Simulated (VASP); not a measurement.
# NaTl (R-3m) in VASP: further runs

Runs on NaTl. Level: PBEsol. Tasks: electric field gradients.

All numbers are computed with VASP 6.6.1; they aren't measurements. Logs are shortened: lines on timing, memory, paths and dates and some standing lists are left out, and cuts for length are marked.

## (1) The cell of the first run

The structure is trigonal, space group R-3m (No. 166). Conventional cell: a = 5.309 Å, b = 5.309 Å, c = 12.810 Å, α = 90.00°, β = 90.00°, γ = 120.00°. Na (site symmetry 3m) has 4 Na at 3.20 to 3.25 Å and 10 Tl at 3.20 to 3.74 Å within 4.2 Å. Within 4.2 Å of Tl (site symmetry 3m) lie 4 Tl at 3.20 to 3.25 Å and 10 Na at 3.20 to 3.74 Å.

## (2) Electric field gradients, PBEsol (equal xy, yz and zx shear strains of -1 %)

Input file INCAR:

```
PREC     = Accurate       # precision mode
ENCUT    = 520            # plane-wave cutoff, eV
EDIFF    = 1E-8           # SCF threshold, eV
ISMEAR   = -1             # smearing method
SIGMA    = 0.05           # smearing width, eV
LREAL    = F              # projectors in reciprocal space
LASPH    = T              # aspherical terms in the spheres
NELM     = 80             # most SCF steps
ALGO     = Normal         # electronic algorithm
ISIF     = 2              # what is computed and relaxed
LWAVE    = F              # write WAVECAR
LCHARG   = F              # write CHGCAR
GGA      = PS             # functional
LEFG     = T            
NBANDS   = 28             # bands
```

Input file KPOINTS:

```
Automatic mesh
0
Gamma
  10 10 10
```

Input file POSCAR:

```
NaTl
1.0
   -0.0373530000      3.7166235000      3.7166235000
    3.7166235000     -0.0373530000      3.7166235000
    3.7166235000      3.7166235000     -0.0373530000
Na Tl
2 2
Direct
    0.5000000000      0.5000000000      0.5000000000
    0.7500000000      0.7500000000      0.7500000000
    0.0000000000      0.0000000000      0.0000000000
    0.2500000000      0.2500000000      0.2500000000
```

Potentials or basis: VASP PAW PBE potentials, release 64 (Na_pv, Tl_d).

The run is started by

```sh
> cat potpaw_PBE.64/Na_pv/POTCAR potpaw_PBE.64/Tl_d/POTCAR > POTCAR
> mpirun -np 1 vasp_std > vasp.out
```

OUTCAR:

```text
PREC = Accurate
   ENCUT = 520
   EDIFF = 1E-8
   ISMEAR = -1
   LREAL = F
   LASPH = T
   NELM = 80
   ISIF = 2
   GGA = PS

 ion  position               nearest neighbor table
   1  0.500  0.500  0.500-   4 3.20   4 3.25   4 3.25   4 3.25
   2  0.750  0.750  0.750-   3 3.20   3 3.25   3 3.25   3 3.25
   3  0.000  0.000  0.000-   2 3.20   4 3.20   2 3.25   2 3.25   4 3.25   4 3.25   2 3.25   4 3.25

   4  0.250  0.250  0.250-   1 3.20   3 3.20   3 3.25   3 3.25   1 3.25   1 3.25   3 3.25   1 3.25

  LATTYP: Found a trigonal (rhomboedric) cell.
 ALAT       =     5.2562320847
 COS(alpha) =     0.4899250057

  Lattice vectors:

 A1 = (  -0.0373530000,   3.7166235000,   3.7166235000)
 A2 = (   3.7166235000,  -0.0373530000,   3.7166235000)
 A3 = (   3.7166235000,   3.7166235000,  -0.0373530000)

Analysis of symmetry for initial positions (statically):
=====================================================================
 Subroutine PRICEL returns:
 Original cell was already a primitive cell.

 Routine SETGRP: Setting up the symmetry group for a
 trigonal (rhombohedral) supercell.

 Subroutine GETGRP returns: Found 12 space group operations
 (whereof  6 operations were pure point group operations)
 out of a pool of 12 trial point group operations.

The static configuration has the point symmetry C_3v.
 The point group associated with its full space group is D_3d.

Analysis of symmetry for dynamics (positions and initial velocities):
=====================================================================
 Subroutine PRICEL returns:
 Original cell was already a primitive cell.

 Routine SETGRP: Setting up the symmetry group for a
 trigonal (rhombohedral) supercell.

 Subroutine GETGRP returns: Found 12 space group operations
 (whereof  6 operations were pure point group operations)
 out of a pool of 12 trial point group operations.

The dynamic configuration has the point symmetry C_3v.
 The point group associated with its full space group is D_3d.

 Subroutine INISYM returns: Found 12 space group operations
 (whereof  6 operations are pure point group operations),
 and found     1 'primitive' translations

----------------------------------------------------------------------------------------

                                     Primitive cell

  volume of cell :     104.2254

  direct lattice vectors                    reciprocal lattice vectors
    -0.037353000  3.716623500  3.716623500    -0.132519409  0.133864784  0.133864784
     3.716623500 -0.037353000  3.716623500     0.133864784 -0.132519409  0.133864784
     3.716623500  3.716623500 -0.037353000     0.133864784  0.133864784 -0.132519409

  length of vectors
     5.256232085  5.256232085  5.256232085     0.231086465  0.231086465  0.231086465

  position of ions in fractional coordinates (direct lattice)
     0.500000000  0.500000000  0.500000000
     0.750000000  0.750000000  0.750000000
     0.000000000  0.000000000  0.000000000
     0.250000000  0.250000000  0.250000000

  ion indices of the primitive-cell ions
   primitive index   ion index
                 1           1
                 2           2
                 3           3
                 4           4

----------------------------------------------------------------------------------------

 KPOINTS: Automatic mesh

Automatic generation of k-mesh.
 Grid dimensions read from file:
 generate k-points for:   10   10   10

 Generating k-lattice:

  Cartesian coordinates                     Fractional coordinates (reciprocal lattice)
    -0.013251941  0.013386478  0.013386478     0.100000000  0.000000000 -0.000000000
     0.013386478 -0.013251941  0.013386478     0.000000000  0.100000000 -0.000000000
     0.013386478  0.013386478 -0.013251941     0.000000000  0.000000000  0.100000000

  Length of vectors
     0.023108647  0.023108647  0.023108647

  Shift w.r.t. Gamma in fractional coordinates (k-lattice)
     0.000000000  0.000000000  0.000000000

 Subroutine IBZKPT returns following result:
 ===========================================

 Found    116 irreducible k-points:

 Following reciprocal coordinates:
            Coordinates               Weight
  0.000000  0.000000  0.000000      1.000000
  0.100000  0.000000  0.000000      6.000000
  0.200000  0.000000  0.000000      6.000000
  0.300000 -0.000000 -0.000000      6.000000
  0.400000  0.000000  0.000000      6.000000
  0.500000 -0.000000 -0.000000      3.000000
[... 16 lines left out ...]
  0.300000  0.300000 -0.000000      6.000000
  0.400000  0.300000  0.000000     12.000000
 [... further k-points ...]
   k-points           NKPTS =    116   k-points in BZ     NKDIM =    116   number of bands    NBANDS=     28
   number of dos      NEDOS =    301   number of ions     NIONS =      4
   total plane-waves  NPLWV =  64000
   dimension x,y,z NGX =    40 NGY =   40 NGZ =   40
   dimension x,y,z NGXF=    80 NGYF=   80 NGZF=   80
   ions per type =               2   2
   NGX,Y,Z   is equivalent  to a cutoff of  12.65, 12.65, 12.65 a.u.
   NGXF,Y,Z  is equivalent  to a cutoff of  25.30, 25.30, 25.30 a.u.
 SYSTEM =  unknown system
   PREC   = accura    normal or accurate (medium, high low for compatibility)
   ISTART =      0    job   : 0-new  1-cont  2-samecut
   ICHARG =      2    charge: 1-file 2-atom 10-const
   ISPIN  =      1    spin polarized calculation?
   LNONCOLLINEAR =      F non collinear calculations
   LSORBIT =      F    spin-orbit coupling
   LASPH  =      T    aspherical Exc in radial PAW
   ENCUT  =  520.0 eV  38.22 Ry    6.18 a.u.   9.77  9.77  9.77*2*pi/ulx,y,z
   NELM   =     80;   NELMIN=  2; NELMDL= -5     # of ELM steps
   EDIFF  = 0.1E-07   stopping-criterion for ELM
   LREAL  =      F    real-space projection
   EDIFFG = 0.1E-06   stopping-criterion for IOM
   NSW    =      0    number of steps for IOM
   IBRION =     -1    ionic relax: 0-MD 1-quasi-New 2-CG
   NFREE  =      0    steps in history (QN), initial steepest desc. (CG)
   ISIF   =      2    stress and relaxation
   ISYM   =      2    0-nonsym 1-usesym 2-fastsym
   POTIM  = 0.5000    time-step for ionic-motion
   TEBEG  =    0.0;   TEEND  =   0.0 temperature during run
   PSTRESS=    0.0 pullay stress
   NELECT =      40.0000    total number of electrons
   NUPDOWN=      -1.0000    fix difference up-down
   EMIN   =  10.00;   EMAX   =-10.00  energy-range for DOS
   EFERMI =   0.00;   METHOD = LEGACY
   ISMEAR =    -1;   SIGMA  =   0.05  broadening in eV -4-tet -1-fermi 0-gaus
   EFERMI_NEDOS =   21; number of points for ismear=-14 and -15
   IALGO  =     38    algorithm
   IMIX   =      4    mixing-type and parameters
     AMIX     =   0.40;   BMIX     =  1.00
     AMIX_MAG =   1.60;   BMIX_MAG =  1.00
  volume/ion in A,a.u.               =      26.06       175.84
  Fermi-wavevector in a.u.,A,eV,Ry     =   1.189698  2.248204 19.257447  1.415382
  Thomas-Fermi vector in A             =   2.325800
   LORBIT       =      0    0 simple, 1 ext, 2 COOP (PROOUT), +10 PAW based schemes
   GGA     = PS    functional components
   LHFCALC =     F    Hartree Fock is set to
   AEXX    =    0.0000 exact exchange contribution
   IVDW    =     0    specifies the selected vdW correction
   LEPSILON=     F    determine dielectric tensor
   LRPA    =     F    only Hartree local field effects (RPA)
 non-spin polarized calculation
  energy-cutoff  :      520.00
  volume of cell :      104.23
 maximum number of plane-waves:      2824
   NGX = 19   NGY = 19   NGZ = 19

 number of electron      40.0000010 magnetization

 Free energy of the ion-electron system (eV)
  ---------------------------------------------------
  ext. energy  EPLUGINS =         0.00000000
  ---------------------------------------------------
  free energy    TOTEN  =        -8.58921267 eV

  energy without entropy =       -8.57952050  energy(sigma->0) =       -8.58436659

 E-fermi :   4.4989     XC(G=0):  -9.1815

 val. band max:        4.4767448839   @ k =  -0.2000   0.2000   0.0000
 cond. band min:       4.5024043540   @ k =   0.5000   0.4000   0.4000
 fundamental gap:      0.0256594701
 Fermi energy:         4.4989353186

 k-point     1 :       0.0000    0.0000    0.0000
  band No.  band energies     occupation
      1     -20.3599      2.00000
      2     -20.3553      2.00000
      3     -20.3553      2.00000
      4     -20.3172      2.00000
      5     -20.3172      2.00000
      6     -20.3169      2.00000
[... 20 lines left out ...]
     27       9.2925      0.00000
     28       9.3093      0.00000

 k-point     2 :       0.1000    0.0000    0.0000
  band No.  band energies     occupation
      1     -20.3603      2.00000
      2     -20.3558      2.00000
      3     -20.3554      2.00000
      4     -20.3173      2.00000
      5     -20.3167      2.00000
      6     -20.3164      2.00000
[... 20 lines left out ...]
     27       9.0225      0.00000
     28       9.1921      0.00000

 k-point     3 :       0.2000    0.0000    0.0000
  band No.  band energies     occupation
      1     -20.3614      2.00000
      2     -20.3570      2.00000
      3     -20.3556      2.00000
      4     -20.3177      2.00000
      5     -20.3155      2.00000
      6     -20.3152      2.00000
[... 616 lines left out ...]
      3     -20.3489      2.00000
      4     -20.3260      2.00000
      5     -20.3108      2.00000
      6     -20.3105      2.00000
[... 20 lines left out ...]
     27      10.8995      0.00000
     28      10.9749      0.00000

 k-point    24 :       0.4000    0.3000    0.0000
  band No.  band energies     occupation
      1     -20.3662      2.00000
      2     -20.3637      2.00000
      3     -20.3465      2.00000
      4     -20.3285      2.00000
      5     -20.3098      2.00000
      6     -20.3092      2.00000
[... 20 lines left out ...]
     27      11.1932      0.00000
     28      11.8424      0.00000

 [... further k-points ...]

------------------------ aborting loop because EDIFF is reached ----------------------------------------

  FORCE on cell =-STRESS in cart. coord.  units (eV):
  Direction    XX          YY          ZZ          XY          YZ          ZX
  --------------------------------------------------------------------------------------
  -------------------------------------------------------------------------------------
  Total        0.0571511      0.0571511      0.0571511      0.1228807      0.1228807      0.1228807
  in kB        0.8785404      0.8785404      0.8785404      1.8889508      1.8889508      1.8889508
  external PRESSURE =       0.8785404 kB  Pullay stress =       0.0000000 kB

 VOLUME and BASIS-vectors are now :
 -----------------------------------------------------------------------------
  energy-cutoff  :      520.00
  volume of cell :      104.23
      direct lattice vectors                 reciprocal lattice vectors
    -0.037353000  3.716623500  3.716623500    -0.132519409  0.133864784  0.133864784
     3.716623500 -0.037353000  3.716623500     0.133864784 -0.132519409  0.133864784
     3.716623500  3.716623500 -0.037353000     0.133864784  0.133864784 -0.132519409

 POSITION                                       TOTAL-FORCE (eV/Angst)
 -----------------------------------------------------------------------------------
      3.69795      3.69795      3.69795        -0.000538     -0.000538     -0.000538
      5.54692      5.54692      5.54692         0.000538      0.000538      0.000538
      0.00000      0.00000      0.00000         0.001845      0.001845      0.001845
      1.84897      1.84897      1.84897        -0.001845     -0.001845     -0.001845
 -----------------------------------------------------------------------------------
    total drift:                               -0.000000     -0.000000      0.000000

  FREE ENERGIE OF THE ION-ELECTRON SYSTEM (eV)
  ---------------------------------------------------
  free  energy   TOTEN  =        -8.5892126707 eV

  energy  without entropy=       -8.5795205029  energy(sigma->0) =       -8.58436659

 Electric field gradients (V/A^2)
---------------------------------------------------------------------
 ion       V_xx      V_yy      V_zz      V_xy      V_xz      V_yz
---------------------------------------------------------------------
   1       0.000     0.000    -0.000    -0.095    -0.095    -0.095
   2       0.000     0.000    -0.000    -0.095    -0.095    -0.095
   3      -0.000     0.000     0.000    -8.413    -8.413    -8.413
   4      -0.000     0.000     0.000    -8.413    -8.413    -8.413
---------------------------------------------------------------------

 Electric field gradients after diagonalization (V/A^2)
 (convention: |V_zz| > |V_xx| > |V_yy|)
----------------------------------------------------------------------
 ion       V_xx      V_yy      V_zz     asymmetry (V_yy - V_xx)/ V_zz
----------------------------------------------------------------------
   1       0.095     0.095    -0.190       0.000
   2       0.095     0.095    -0.190       0.000
   3       8.413     8.413   -16.826       0.000
   4       8.413     8.413   -16.826       0.000
----------------------------------------------------------------------

           NMR quadrupolar parameters

 Cq : quadrupolar parameter    Cq=e*Q*V_zz/h
 eta: asymmetry parameters     (V_yy - V_xx)/ V_zz
 Q  : nuclear electric quadrupole moment in mb (millibarn)
----------------------------------------------------------------------
 ion       Cq(MHz)       eta       Q (mb)
----------------------------------------------------------------------
   1      -0.000       0.000       1.000
   2      -0.000       0.000       1.000
   3      -0.041       0.000       1.000
   4      -0.041       0.000       1.000
----------------------------------------------------------------------
```

Run time: 5.1 min. Hardware: 1 thread of Intel Xeon Platinum 8488C (Sapphire Rapids), shared host; peak memory 0.43 GiB.

Results:

```yaml
Free_energy: -8.5892 eV
Pressure: 0.1 GPa
Largest_force: 0.003 eV/Å
Band_gap_on_the_k_mesh: zero (bands 20 and 21 overlap by 1.23 eV)
Largest_electric_field_gradient_by_atom: Na -0.2; Tl -16.8 V/Å²
```

Forces in eV/Å, atoms in the order of the input:
```
Na  -0.001 -0.001 -0.001
Na   0.001  0.001  0.001
Tl   0.002  0.002  0.002
Tl  -0.002 -0.002 -0.002
```

Stress tensor (GPa, compression positive):
```
0.09 0.19 0.19
0.19 0.09 0.19
0.19 0.19 0.09
```

Electric field gradients, principal values (V/Å²):
```tsv
atom	least	middle	greatest (by size)
1 Na	0.095	0.095	-0.190
2 Na	0.095	0.095	-0.190
3 Tl	8.413	8.413	-16.826
4 Tl	8.413	8.413	-16.826
```

Caveat: the cell differs from its parent crystal (equal xy, yz and zx shear strains of -1 %); without QUAD_EFG the Cq values of the log hold for a quadrupole moment of 1 mb, not for the nuclei; the PAW data sets were made with another functional, which shifts forces and pressure a little; spin-orbit coupling is left out, which moves the levels of the heavy elements.

(Continued in part 2 of 2.)

The gap in the log of VASP goes by the Fermi energy; the results here count the filled bands.